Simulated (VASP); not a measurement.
# LaAs (R-3m) in VASP: further runs

LaAs is run at these levels: PBEsol; tasks: single point.

Everything below comes from runs of VASP 6.6.1. Logs are shortened: lines on timing, memory, paths and dates and some standing lists are left out, and cuts for length are marked.

## (1) The cell of the first run

The structure is trigonal, space group R-3m (No. 166). Conventional cell: a = 4.458 Å, b = 4.458 Å, c = 10.121 Å, α = 90.00°, β = 90.00°, γ = 120.00°. La (site symmetry -3m) has 6 As at 3.08 Å and 12 La at 4.24 to 4.46 Å within 4.5 Å. Within 4.5 Å of As (site symmetry -3m) lie 6 La at 3.08 Å and 12 As at 4.24 to 4.46 Å.

## (2) Single point, PBEsol

INCAR

```
SYSTEM = LaAs
PREC = Accurate ; ENCUT = 520
EDIFF = 1E-6 ; ISMEAR = -1
SIGMA = 0.1 ; LREAL = .False.
LASPH = .True. ; NELM = 100
ALGO = Normal ; ISIF = 2
LWAVE = .False. ; LCHARG = .False.
GGA = PS ; NBANDS = 15
```

KPOINTS

```
Automatic mesh
0
Gamma
  10 10 10
  0 0 0
```

POSCAR

```
LaAs
1.0
   -0.1537750000      2.9986125000      2.9986125000
    2.9986125000     -0.1537750000      2.9986125000
    2.9986125000      2.9986125000     -0.1537750000
La As
1 1
Direct
    0.5000000000      0.5000000000      0.5000000000
    0.0000000000      0.0000000000      0.0000000000
```

Potentials or basis: VASP PAW PBE potentials, release 64 (La, As).

Started as:

```sh
> cat potpaw_PBE.64/La/POTCAR potpaw_PBE.64/As/POTCAR > POTCAR
> mpirun -np 1 vasp_std > vasp.out
```

OUTCAR:

```text
SYSTEM = LaAs
   PREC = Accurate
   ENCUT = 520
   EDIFF = 1E-6
   ISMEAR = -1
   LREAL = .False.
   LASPH = .True.
   NELM = 100
   ISIF = 2
   GGA = PS

 ion  position               nearest neighbor table
   1  0.500  0.500  0.500-   2 3.08   2 3.08   2 3.08   2 3.08   2 3.08   2 3.08
   2  0.000  0.000  0.000-   1 3.08   1 3.08   1 3.08   1 3.08   1 3.08   1 3.08

  LATTYP: Found a trigonal (rhomboedric) cell.
 ALAT       =     4.2434656356
 COS(alpha) =     0.4481286934

  Lattice vectors:

 A1 = (  -0.1537750000,   2.9986125000,   2.9986125000)
 A2 = (   2.9986125000,  -0.1537750000,   2.9986125000)
 A3 = (   2.9986125000,   2.9986125000,  -0.1537750000)

Analysis of symmetry for initial positions (statically):
=====================================================================
 Subroutine PRICEL returns:
 Original cell was already a primitive cell.

 Routine SETGRP: Setting up the symmetry group for a
 trigonal (rhombohedral) supercell.

 Subroutine GETGRP returns: Found 12 space group operations
 (whereof 12 operations were pure point group operations)
 out of a pool of 12 trial point group operations.

The static configuration has the point symmetry D_3d.

Analysis of symmetry for dynamics (positions and initial velocities):
=====================================================================
 Subroutine PRICEL returns:
 Original cell was already a primitive cell.

 Routine SETGRP: Setting up the symmetry group for a
 trigonal (rhombohedral) supercell.

 Subroutine GETGRP returns: Found 12 space group operations
 (whereof 12 operations were pure point group operations)
 out of a pool of 12 trial point group operations.

The dynamic configuration has the point symmetry D_3d.

 Subroutine INISYM returns: Found 12 space group operations
 (whereof 12 operations are pure point group operations),
 and found     1 'primitive' translations

----------------------------------------------------------------------------------------

                                     Primitive cell

  volume of cell :      58.0696

  direct lattice vectors                    reciprocal lattice vectors
    -0.153775000  2.998612500  2.998612500    -0.154435997  0.162783888  0.162783888
     2.998612500 -0.153775000  2.998612500     0.162783888 -0.154435997  0.162783888
     2.998612500  2.998612500 -0.153775000     0.162783888  0.162783888 -0.154435997

  length of vectors
     4.243465636  4.243465636  4.243465636     0.277214115  0.277214115  0.277214115

  position of ions in fractional coordinates (direct lattice)
     0.500000000  0.500000000  0.500000000
     0.000000000  0.000000000  0.000000000

  ion indices of the primitive-cell ions
   primitive index   ion index
                 1           1
                 2           2

----------------------------------------------------------------------------------------

 KPOINTS: Automatic mesh

Automatic generation of k-mesh.
 Grid dimensions read from file:
 generate k-points for:   10   10   10

 Generating k-lattice:

  Cartesian coordinates                     Fractional coordinates (reciprocal lattice)
    -0.015443600  0.016278389  0.016278389     0.100000000  0.000000000  0.000000000
     0.016278389 -0.015443600  0.016278389     0.000000000  0.100000000  0.000000000
     0.016278389  0.016278389 -0.015443600     0.000000000  0.000000000  0.100000000

  Length of vectors
     0.027721412  0.027721412  0.027721412

  Shift w.r.t. Gamma in fractional coordinates (k-lattice)
     0.000000000  0.000000000  0.000000000

 Subroutine IBZKPT returns following result:
 ===========================================

 Found    116 irreducible k-points:

 Following reciprocal coordinates:
            Coordinates               Weight
  0.000000  0.000000  0.000000      1.000000
  0.100000  0.000000 -0.000000      6.000000
  0.200000  0.000000 -0.000000      6.000000
  0.300000  0.000000  0.000000      6.000000
  0.400000 -0.000000 -0.000000      6.000000
  0.500000  0.000000 -0.000000      3.000000
[... 16 lines left out ...]
  0.300000  0.300000  0.000000      6.000000
  0.400000  0.300000  0.000000     12.000000
 [... further k-points ...]
   k-points           NKPTS =    116   k-points in BZ     NKDIM =    116   number of bands    NBANDS=     15
   number of dos      NEDOS =    301   number of ions     NIONS =      2
   total plane-waves  NPLWV =  32768
   dimension x,y,z NGX =    32 NGY =   32 NGZ =   32
   dimension x,y,z NGXF=    64 NGYF=   64 NGZF=   64
   ions per type =               1   1
   NGX,Y,Z   is equivalent  to a cutoff of  12.54, 12.54, 12.54 a.u.
   NGXF,Y,Z  is equivalent  to a cutoff of  25.07, 25.07, 25.07 a.u.
 SYSTEM =  LaAs
   PREC   = accura    normal or accurate (medium, high low for compatibility)
   ISTART =      0    job   : 0-new  1-cont  2-samecut
   ICHARG =      2    charge: 1-file 2-atom 10-const
   ISPIN  =      1    spin polarized calculation?
   LNONCOLLINEAR =      F non collinear calculations
   LSORBIT =      F    spin-orbit coupling
   LASPH  =      T    aspherical Exc in radial PAW
   ENCUT  =  520.0 eV  38.22 Ry    6.18 a.u.   7.89  7.89  7.89*2*pi/ulx,y,z
   NELM   =    100;   NELMIN=  2; NELMDL= -5     # of ELM steps
   EDIFF  = 0.1E-05   stopping-criterion for ELM
   LREAL  =      F    real-space projection
   EDIFFG = 0.1E-04   stopping-criterion for IOM
   NSW    =      0    number of steps for IOM
   IBRION =     -1    ionic relax: 0-MD 1-quasi-New 2-CG
   NFREE  =      0    steps in history (QN), initial steepest desc. (CG)
   ISIF   =      2    stress and relaxation
   ISYM   =      2    0-nonsym 1-usesym 2-fastsym
   POTIM  = 0.5000    time-step for ionic-motion
   TEBEG  =    0.0;   TEEND  =   0.0 temperature during run
   PSTRESS=    0.0 pullay stress
   NELECT =      16.0000    total number of electrons
   NUPDOWN=      -1.0000    fix difference up-down
   EMIN   =  10.00;   EMAX   =-10.00  energy-range for DOS
   EFERMI =   0.00;   METHOD = LEGACY
   ISMEAR =    -1;   SIGMA  =   0.10  broadening in eV -4-tet -1-fermi 0-gaus
   EFERMI_NEDOS =   21; number of points for ismear=-14 and -15
   IALGO  =     38    algorithm
   IMIX   =      4    mixing-type and parameters
     AMIX     =   0.40;   BMIX     =  1.00
     AMIX_MAG =   1.60;   BMIX_MAG =  1.00
  volume/ion in A,a.u.               =      29.03       195.94
  Fermi-wavevector in a.u.,A,eV,Ry     =   1.065284  2.013094 15.440293  1.134830
  Thomas-Fermi vector in A             =   2.200830
   LORBIT       =      0    0 simple, 1 ext, 2 COOP (PROOUT), +10 PAW based schemes
   GGA     = PS    functional components
   LHFCALC =     F    Hartree Fock is set to
   AEXX    =    0.0000 exact exchange contribution
   IVDW    =     0    specifies the selected vdW correction
   LEPSILON=     F    determine dielectric tensor
   LRPA    =     F    only Hartree local field effects (RPA)
 non-spin polarized calculation
  energy-cutoff  :      520.00
  volume of cell :       58.07
 maximum number of plane-waves:      1582
   NGX = 15   NGY = 15   NGZ = 15

 number of electron      16.0000000 magnetization

 Free energy of the ion-electron system (eV)
  ---------------------------------------------------
  ext. energy  EPLUGINS =         0.00000000
  ---------------------------------------------------
  free energy    TOTEN  =       -13.49725596 eV

  energy without entropy =      -13.48742391  energy(sigma->0) =      -13.49233993

 E-fermi :   5.9856     XC(G=0):  -9.7894

 val. band max:        5.9687994087   @ k =   0.1000   0.1000   0.0000
 cond. band min:       6.1514583866   @ k =   0.3000   0.3000   0.0000
 fundamental gap:      0.1826589778
 Fermi energy:         5.9855892665

 k-point     1 :       0.0000    0.0000    0.0000
  band No.  band energies     occupation
      1     -26.1303      2.00000
      2      -9.7003      2.00000
      3      -9.7003      2.00000
      4      -9.6535      2.00000
      5      -3.9966      2.00000
      6       5.9403      1.22289
      7       5.9403      1.22289
      8       6.2091      0.19336
      9       7.2542      0.00001
     10       7.2542      0.00001
     11       7.8961      0.00000
     12       8.3378      0.00000
     13       8.4550      0.00000
     14       8.4550      0.00000
     15       8.8513      0.00000

 k-point     2 :       0.1000    0.0000   -0.0000
  band No.  band energies     occupation
      1     -26.1269      2.00000
      2      -9.7614      2.00000
      3      -9.7014      2.00000
      4      -9.6622      2.00000
      5      -3.8749      2.00000
      6       5.4098      1.99370
      7       5.6127      1.95308
      8       5.9038      1.38771
      9       7.3806      0.00000
     10       7.4160      0.00000
     11       7.9821      0.00000
     12       8.4493      0.00000
     13       8.5752      0.00000
     14       8.5828      0.00000
     15       8.8705      0.00000

 k-point     3 :       0.2000    0.0000   -0.0000
  band No.  band energies     occupation
      1     -26.1179      2.00000
      2      -9.9221      2.00000
      3      -9.7041      2.00000
      4      -9.6750      2.00000
      5      -3.5557      2.00000
      6       4.4364      2.00000
      7       5.0253      1.99986
      8       5.3785      1.99539
      9       7.5423      0.00000
     10       7.7563      0.00000
     11       8.1943      0.00000
     12       8.6225      0.00000
     13       8.6855      0.00000
     14       8.6929      0.00000
     15       8.8767      0.00000
[... 343 lines left out ...]
 k-point    23 :       0.3000    0.3000    0.0000
  band No.  band energies     occupation
      1     -26.0958      2.00000
      2     -10.0197      2.00000
      3      -9.8224      2.00000
      4      -9.7675      2.00000
      5      -3.4216      2.00000
      6       3.8058      2.00000
      7       5.4816      1.98714
      8       5.7074      1.88334
      9       6.1515      0.31988
     10       8.5009      0.00000
     11       8.5905      0.00000
     12       8.6274      0.00000
     13       8.6442      0.00000
     14       8.7700      0.00000
     15       9.0853      0.00000

 k-point    24 :       0.4000    0.3000    0.0000
  band No.  band energies     occupation
      1     -26.0882      2.00000
      2     -10.0822      2.00000
      3      -9.8500      2.00000
      4      -9.7811      2.00000
      5      -3.3962      2.00000
      6       3.9555      2.00000
      7       5.1078      1.99969
      8       5.5902      1.96237
      9       6.3167      0.07040
     10       8.5550      0.00000
     11       8.6132      0.00000
     12       8.6339      0.00000
     13       8.6996      0.00000
     14       8.7908      0.00000
     15       9.0100      0.00000

 [... further k-points ...]

------------------------ aborting loop because EDIFF is reached ----------------------------------------

  FORCE on cell =-STRESS in cart. coord.  units (eV):
  Direction    XX          YY          ZZ          XY          YZ          ZX
  --------------------------------------------------------------------------------------
  -------------------------------------------------------------------------------------
  Total       -0.5135706     -0.5135706     -0.5135706      0.4577778      0.4577778      0.4577778
  in kB      -14.1697501    -14.1697501    -14.1697501     12.6303905     12.6303905     12.6303905
  external PRESSURE =     -14.1697501 kB  Pullay stress =       0.0000000 kB

 VOLUME and BASIS-vectors are now :
 -----------------------------------------------------------------------------
  energy-cutoff  :      520.00
  volume of cell :       58.07
      direct lattice vectors                 reciprocal lattice vectors
    -0.153775000  2.998612500  2.998612500    -0.154435997  0.162783888  0.162783888
     2.998612500 -0.153775000  2.998612500     0.162783888 -0.154435997  0.162783888
     2.998612500  2.998612500 -0.153775000     0.162783888  0.162783888 -0.154435997

 POSITION                                       TOTAL-FORCE (eV/Angst)
 -----------------------------------------------------------------------------------
      2.92173      2.92173      2.92173         0.000000     -0.000000      0.000000
      0.00000      0.00000      0.00000        -0.000000      0.000000     -0.000000
 -----------------------------------------------------------------------------------
    total drift:                               -0.000000     -0.000000      0.000000

  FREE ENERGIE OF THE ION-ELECTRON SYSTEM (eV)
  ---------------------------------------------------
  free  energy   TOTEN  =       -13.4972559591 eV

  energy  without entropy=      -13.4874239066  energy(sigma->0) =      -13.49233993
```

Run time: 1.8 min. Hardware: 1 thread of Intel Xeon Platinum 8488C (Sapphire Rapids), shared host; peak memory 0.28 GiB.

What came out:

| Quantity | Value |
| --- | --- |
| Free energy | -13.4973 eV |
| Pressure | -1.4 GPa |
| Band gap on the k mesh | zero (bands 8 and 9 overlap by 0.36 eV) |

Levels at points of the mesh, in eV from the Fermi level:
| k point | band 6 | band 7 | band 8 | band 9 | band 10 | band 11 |
| --- | --- | --- | --- | --- | --- | --- |
| (0.00, 0.00, 0.00) | -0.05 | -0.05 | 0.22 | 1.27 | 1.27 | 1.91 |
| (0.50, 0.00, 0.00) | -3.31 | -1.91 | -1.47 | 2.20 | 2.48 | 2.55 |
| (0.50, 0.50, 0.00) | -1.26 | -0.40 | -0.30 | -0.14 | 2.60 | 2.65 |
| (0.50, 0.50, 0.50) | -3.28 | -2.09 | -2.09 | 2.26 | 2.48 | 2.48 |

Caveat: semilocal functionals underestimate gaps, and a narrow one can read as zero; the PAW data sets were made with another functional, which shifts forces and pressure a little; spin-orbit coupling is left out, which moves the levels of the heavy elements.

## (3) Single point, PBEsol

INCAR

```
  ALGO = Normal
  EDIFF = 1E-7
  ENCUT = 520
  GGA = PS
  ISIF = 2
  ISMEAR = -1
  LASPH = T
  LCHARG = F
  LREAL = F
  LWAVE = F
  NBANDS = 15
  NELM = 100
  PREC = Accurate
  SIGMA = 0.1
```

KPOINTS

```
k-points
0
Gamma
  10 10 10
```

POSCAR

```
LaAs
1.0
   -0.1025166667      3.0242416667      3.0242416667
    3.0242416667     -0.1025166667      3.0242416667
    3.0242416667      3.0242416667     -0.1025166667
La As
1 1
Direct
    0.5000000000      0.5000000000      0.5000000000
    0.0000000000      0.0000000000      0.0000000000
```

Potentials or basis: VASP PAW PBE potentials, release 64 (La, As).

Started as:

```sh
> cat potpaw_PBE.64/La/POTCAR potpaw_PBE.64/As/POTCAR > POTCAR
> mpirun -np 1 vasp_std > vasp.out
```

Run time: 100 s. Hardware: 1 thread of Intel Xeon Platinum 8488C (Sapphire Rapids), shared host; peak memory 0.28 GiB.

It converged, with:

| Quantity | Value |
| --- | --- |
| Free energy | -13.5167 eV |
| Pressure | -1.4 GPa |
| Band gap on the k mesh | zero (bands 8 and 9 overlap by 0.35 eV) |

Stress tensor (GPa, compression positive):
```
-1.39  0.88  0.88
 0.88 -1.39  0.88
 0.88  0.88 -1.39
```

Levels at points of the mesh, in eV from the Fermi level:
```tsv
k point	band 5	band 6	band 7	band 8	band 9	band 10	band 11	band 12
(0.00, 0.00, 0.00)	-9.96	0.00	0.00	0.18	1.38	1.38	1.81	2.38
(0.50, 0.00, 0.00)	-8.63	-3.28	-1.86	-1.57	2.23	2.52	2.56	2.78
(0.50, 0.50, 0.00)	-9.58	-1.22	-0.34	-0.27	-0.17	2.63	2.67	2.74
(0.50, 0.50, 0.50)	-8.60	-3.26	-1.98	-1.98	2.27	2.51	2.51	2.81
```

Caveat: semilocal functionals underestimate gaps, and a narrow one can read as zero; the PAW data sets were made with another functional, which shifts forces and pressure a little; spin-orbit coupling is left out, which moves the levels of the heavy elements.

## (4) Single point, PBEsol

INCAR

```
PREC     = Accurate       # precision mode
ENCUT    = 520            # plane-wave cutoff, eV
EDIFF    = 1E-6           # SCF threshold, eV
ISMEAR   = -1             # smearing method
SIGMA    = 0.1            # smearing width, eV
LREAL    = False          # projectors in reciprocal space
LASPH    = True           # aspherical terms in the spheres
NELM     = 60             # most SCF steps
ALGO     = Normal         # electronic algorithm
ISIF     = 2              # what is computed and relaxed
LWAVE    = False          # write WAVECAR
LCHARG   = False          # write CHGCAR
GGA      = PS             # functional
NBANDS   = 15             # bands
```

KPOINTS

```
Automatic mesh
0
Gamma
  10 10 10
```

POSCAR

```
LaAs
1.0
    0.1537750000      3.1523875000      3.1523875000
    3.1523875000      0.1537750000      3.1523875000
    3.1523875000      3.1523875000      0.1537750000
La As
1 1
Direct
    0.5000000000      0.5000000000      0.5000000000
    0.0000000000      0.0000000000      0.0000000000
```

Started as:

```sh
> cat potpaw_PBE.64/La/POTCAR potpaw_PBE.64/As/POTCAR > POTCAR
> mpirun -np 1 vasp_std > vasp.out
```

Run time: 2.5 min. Hardware: 1 thread of Intel Xeon Platinum 8488C (Sapphire Rapids), shared host; peak memory 0.3 GiB.

It converged, with:

```yaml
Free_energy: -13.4927 eV
Pressure: -1.4 GPa
Band_gap_on_the_k_mesh: zero (bands 8 and 9 overlap by 0.33 eV)
```

Stress tensor (GPa, compression positive):
```
-1.42 -1.58 -1.58
-1.58 -1.42 -1.58
-1.58 -1.58 -1.42
```

Levels at points of the mesh, in eV from the Fermi level:
```csv
k point,band 6,band 7,band 8,band 9,band 10,band 11
"(0.00, 0.00, 0.00)",-0.16,0.15,0.15,1.07,1.69,1.69
"(0.50, 0.00, 0.00)",-3.29,-2.11,-1.66,2.23,2.48,2.52
"(0.50, 0.50, 0.00)",-1.25,-0.38,-0.30,-0.15,2.61,2.64
"(0.50, 0.50, 0.50)",-3.32,-1.51,-1.51,2.17,2.54,2.54
```

Caveat: semilocal functionals underestimate gaps, and a narrow one can read as zero; the PAW data sets were made with another functional, which shifts forces and pressure a little; spin-orbit coupling is left out, which moves the levels of the heavy elements.

## (5) Summary

```tsv
cell	gap on the mesh (eV)	pressure (GPa)
a = 4.243 Å, angles 63.4°, 2 atoms	none	-1.4
a = 4.278 Å, angles 62.2°, 2 atoms	none	-1.4
a = 4.461 Å, angles 56.8°, 2 atoms	none	-1.4
```

Alike in all rows: task single point; level PBEsol; potentials or basis VASP PAW PBE potentials, release 64 (La, As); no spin polarisation; k mesh 10 × 10 × 10; cutoff (eV) 520; smearing fermi-dirac 0.1 eV.

Caveats: semilocal functionals underestimate gaps, and a narrow one can read as zero; the PAW data sets were made with another functional, which shifts forces and pressure a little; spin-orbit coupling is left out, which moves the levels of the heavy elements.

Absolute energies hang on the potentials; compare differences alone.

The gap in the log of VASP goes by the Fermi energy; the results here count the filled bands.